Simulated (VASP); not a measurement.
# CsRb3 (I4/mmm) in VASP: single point with PBEsol

Aim: the single point of CsRb3 with PBEsol.

All numbers are computed with VASP 6.6.1; they aren't measurements. Logs are shortened: lines on timing, memory, paths and dates and some standing lists are left out, and cuts for length are marked.

**1. The cell of the first run**

Symmetry: I4/mmm, No. 139, tetragonal system. Conventional cell: a = 7.403 Å, b = 7.403 Å, c = 14.835 Å, α = 90.00°, β = 90.00°, γ = 90.00°.

**2. Single point, PBEsol**

INCAR

```
ALGO = Fast
EDIFF = 1E-6
ENCUT = 520
GGA = PS
ISIF = 2
ISMEAR = 0
LASPH = T
LCHARG = T
LELF = T
LREAL = F
LVHAR = T
LWAVE = F
NBANDS = 26
NELM = 80
PREC = Accurate
SIGMA = 0.1
```

KPOINTS

```
k-points
0
Gamma
  4 4 4
```

POSCAR

```
CsRb3
1.0
   -3.7012650600      3.7012650600      7.4176897000
    3.7012650600     -3.7012650600      7.4176897000
    3.7012650600      3.7012650600     -7.4176897000
Cs Rb
1 3
Direct
    0.0000000000      0.0000000000      0.0000000000
    0.7500000000      0.2500000000      0.5000000000
    0.2500000000      0.7500000000      0.5000000000
    0.5000000000      0.5000000000      0.0000000000
```

Potentials or basis: VASP PAW PBE potentials, release 64 (Cs_sv, Rb_sv).

Run with:

```console
$ cat potpaw_PBE.64/Cs_sv/POTCAR potpaw_PBE.64/Rb_sv/POTCAR > POTCAR
$ mpirun -np 1 vasp_std > vasp.out
```

OUTCAR:

```text
EDIFF = 1E-6
   ENCUT = 520
   GGA = PS
   ISIF = 2
   ISMEAR = 0
   LASPH = T
   LREAL = F
   NELM = 80
   PREC = Accurate

 ion  position               nearest neighbor table
   1  0.000  0.000  0.000-
   2  0.750  0.250  0.500-   3 5.23   3 5.23   3 5.23   3 5.23   4 5.24   4 5.24   4 5.24   4 5.24

   3  0.250  0.750  0.500-   2 5.23   2 5.23   2 5.23   2 5.23   4 5.24   4 5.24   4 5.24   4 5.24

   4  0.500  0.500  0.000-   3 5.24   2 5.24   2 5.24   3 5.24   2 5.24   3 5.24   3 5.24   2 5.24

  LATTYP: Found a body centered tetragonal cell.
 ALAT       =     7.4025301200
 C/A-ratio  =     2.0040957834

  Lattice vectors:

 A1 = (  -3.7012650600,   3.7012650600,   7.4176897000)
 A2 = (   3.7012650600,  -3.7012650600,   7.4176897000)
 A3 = (   3.7012650600,   3.7012650600,  -7.4176897000)

Analysis of symmetry for initial positions (statically):
=====================================================================
 Subroutine PRICEL returns:
 Original cell was already a primitive cell.

 Routine SETGRP: Setting up the symmetry group for a
 body centered tetragonal supercell.

 Subroutine GETGRP returns: Found 16 space group operations
 (whereof 16 operations were pure point group operations)
 out of a pool of 16 trial point group operations.

The static configuration has the point symmetry D_4h.

Analysis of symmetry for dynamics (positions and initial velocities):
=====================================================================
 Subroutine PRICEL returns:
 Original cell was already a primitive cell.

 Routine SETGRP: Setting up the symmetry group for a
 body centered tetragonal supercell.

 Subroutine GETGRP returns: Found 16 space group operations
 (whereof 16 operations were pure point group operations)
 out of a pool of 16 trial point group operations.

The dynamic configuration has the point symmetry D_4h.

 Subroutine INISYM returns: Found 16 space group operations
 (whereof 16 operations are pure point group operations),
 and found     1 'primitive' translations

----------------------------------------------------------------------------------------

                                     Primitive cell

  volume of cell :     406.4705

[... 76 lines left out ...]
   LSORBIT =      F    spin-orbit coupling
   LASPH  =      T    aspherical Exc in radial PAW
   ENCUT  =  520.0 eV  38.22 Ry    6.18 a.u.  16.88 16.88 16.88*2*pi/ulx,y,z
   NELM   =     80;   NELMIN=  2; NELMDL= -5     # of ELM steps
   EDIFF  = 0.1E-05   stopping-criterion for ELM
   LREAL  =      F    real-space projection
   EDIFFG = 0.1E-04   stopping-criterion for IOM
   NSW    =      0    number of steps for IOM
   IBRION =     -1    ionic relax: 0-MD 1-quasi-New 2-CG
   NFREE  =      0    steps in history (QN), initial steepest desc. (CG)
   ISIF   =      2    stress and relaxation
   ISYM   =      2    0-nonsym 1-usesym 2-fastsym
   POTIM  = 0.5000    time-step for ionic-motion
   TEBEG  =    0.0;   TEEND  =   0.0 temperature during run
   PSTRESS=    0.0 pullay stress
   NELECT =      36.0000    total number of electrons
   NUPDOWN=      -1.0000    fix difference up-down
   EMIN   =  10.00;   EMAX   =-10.00  energy-range for DOS
   EFERMI =   0.00;   METHOD = LEGACY
   ISMEAR =     0;   SIGMA  =   0.10  broadening in eV -4-tet -1-fermi 0-gaus
   EFERMI_NEDOS =   21; number of points for ismear=-14 and -15
   IALGO  =     68    algorithm
   IMIX   =      4    mixing-type and parameters
     AMIX     =   0.40;   BMIX     =  1.00
     AMIX_MAG =   1.60;   BMIX_MAG =  1.00
  volume/ion in A,a.u.               =     101.62       685.75
  Fermi-wavevector in a.u.,A,eV,Ry     =   0.729736  1.379002  7.245309  0.532515
  Thomas-Fermi vector in A             =   1.821532
   LORBIT       =      0    0 simple, 1 ext, 2 COOP (PROOUT), +10 PAW based schemes
   GGA     = PS    functional components
   LHFCALC =     F    Hartree Fock is set to
   AEXX    =    0.0000 exact exchange contribution
   IVDW    =     0    specifies the selected vdW correction
   LEPSILON=     F    determine dielectric tensor
   LRPA    =     F    only Hartree local field effects (RPA)
 non-spin polarized calculation
 RMM-DIIS sequential band-by-band and
 Gauss-broadening in eV      SIGMA  =   0.10
  energy-cutoff  :      520.00
  volume of cell :      406.47
 maximum number of plane-waves:     10992
 NGX is ok and might be reduce to    70
   NGX = 33   NGY = 33   NGZ = 33

 number of electron      36.0000000 magnetization

 Free energy of the ion-electron system (eV)
  ---------------------------------------------------
  ext. energy  EPLUGINS =         0.00000000
  ---------------------------------------------------
  free energy    TOTEN  =        -4.00047570 eV

  energy without entropy =       -3.98411553  energy(sigma->0) =       -3.99229561

 E-fermi :   0.0123     XC(G=0):  -5.3929

 val. band max:        0.0064187490   @ k =   0.5000   0.5000   0.2500
 cond. band min:       0.0497702434   @ k =   0.5000   0.5000   0.2500
 fundamental gap:      0.0433514944
 Fermi energy:         0.0123344126

 k-point     1 :       0.0000    0.0000    0.0000
  band No.  band energies     occupation
      1     -28.9355      2.00000
      2     -28.9264      2.00000
      3     -28.9250      2.00000
      4     -23.8510      2.00000
      5     -13.0391      2.00000
      6     -13.0288      2.00000
[... 366 lines left out ...]
     25       1.9377      0.00000
     26       2.3601      0.00000

------------------------ aborting loop because EDIFF is reached ----------------------------------------

  FORCE on cell =-STRESS in cart. coord.  units (eV):
  Direction    XX          YY          ZZ          XY          YZ          ZX
  --------------------------------------------------------------------------------------
  -------------------------------------------------------------------------------------
  Total       -0.5457086     -0.5457086     -0.7388282      0.0000000      0.0000000      0.0000000
  in kB       -2.1510097     -2.1510097     -2.9122257      0.0000000      0.0000000      0.0000000
  external PRESSURE =      -2.4047484 kB  Pullay stress =       0.0000000 kB

 VOLUME and BASIS-vectors are now :
 -----------------------------------------------------------------------------
  energy-cutoff  :      520.00
  volume of cell :      406.47
      direct lattice vectors                 reciprocal lattice vectors
    -3.701265060  3.701265060  7.417689700     0.000000000  0.135088947  0.067406432
     3.701265060 -3.701265060  7.417689700     0.135088947  0.000000000  0.067406432
     3.701265060  3.701265060 -7.417689700     0.135088947  0.135088947  0.000000000

 POSITION                                       TOTAL-FORCE (eV/Angst)
 -----------------------------------------------------------------------------------
      0.00000      0.00000      0.00000         0.000000     -0.000000      0.000000
      0.00000      3.70127      3.70884        -0.000000      0.000000      0.000000
      3.70127      0.00000      3.70884        -0.000000      0.000000     -0.000000
      0.00000      0.00000      7.41769         0.000000     -0.000000      0.000000
 -----------------------------------------------------------------------------------
    total drift:                               -0.000000     -0.000000      0.000000

  FREE ENERGIE OF THE ION-ELECTRON SYSTEM (eV)
  ---------------------------------------------------
  free  energy   TOTEN  =        -4.0004756981 eV

  energy  without entropy=       -3.9841155310  energy(sigma->0) =       -3.99229561
```

OSZICAR:

```text
N       E                     dE             d eps       ncg     rms          rms(c)
DAV:   1     0.269674147511E+03    0.26967E+03   -0.12856E+04   676   0.104E+03
DAV:   2     0.325138238585E+02   -0.23716E+03   -0.23301E+03   912   0.211E+02
DAV:   3    -0.300670169312E+01   -0.35521E+02   -0.35404E+02  1028   0.758E+01
DAV:   4    -0.395773009802E+01   -0.95103E+00   -0.94974E+00   822   0.153E+01
DAV:   5    -0.399842897888E+01   -0.40699E-01   -0.40693E-01  1066   0.227E+00    0.158E+00
RMM:   6    -0.399848614524E+01   -0.57166E-04   -0.78700E-03   845   0.472E-01    0.970E-01
RMM:   7    -0.400008859323E+01   -0.16024E-02   -0.16144E-02   849   0.566E-01    0.903E-02
RMM:   8    -0.400043879749E+01   -0.35020E-03   -0.12580E-03   940   0.160E-01    0.192E-02
RMM:   9    -0.400046222570E+01   -0.23428E-04   -0.32977E-04  1022   0.581E-02    0.120E-02
RMM:  10    -0.400046942253E+01   -0.71968E-05   -0.72635E-05  1128   0.282E-02    0.839E-03
RMM:  11    -0.400047313852E+01   -0.37160E-05   -0.36933E-05   989   0.176E-02    0.478E-03
RMM:  12    -0.400047476592E+01   -0.16274E-05   -0.20366E-05   901   0.109E-02    0.174E-03
RMM:  13    -0.400047569806E+01   -0.93213E-06   -0.90607E-06   818   0.731E-03
   1 F= -.40004757E+01 E0= -.39922956E+01  d E =-.163602E-01
```

stdout:

```text
POSCAR found type information on POSCAR CsRb
 POSCAR found :  2 types and       4 ions
 scaLAPACK will be used
 -----------------------------------------------------------------------------
|                                                                             |
|                                                                             |
|     You enforced a specific xc type in the INCAR file but a different       |
|     I HOPE YOU KNOW WHAT YOU ARE DOING!                                     |
|                                                                             |
 -----------------------------------------------------------------------------

 LDA part: xc-table for (Slater+PW92), standard interpolation
 POSCAR, INCAR and KPOINTS ok, starting setup
 FFT: planning ... GRIDC
 FFT: planning ... GRID_SOFT
 FFT: planning ... GRID
 WAVECAR not read
 entering main loop
WARNING in EDDRMM: call to ZHEGV failed, returncode =   6  3     25
```

It took 3.3 min on 1 thread of Intel Xeon Platinum 8488C (Sapphire Rapids), shared host; peak memory 0.73 GiB.

Results:

* Free energy: -4.0005 eV
* Pressure: -0.2 GPa
* Band gap on the k mesh: zero (bands 18 and 19 overlap by 0.75 eV)

Caveat: the PAW data sets were made with another functional, which shifts forces and pressure a little; spin-orbit coupling is left out, which moves the levels of the heavy elements.
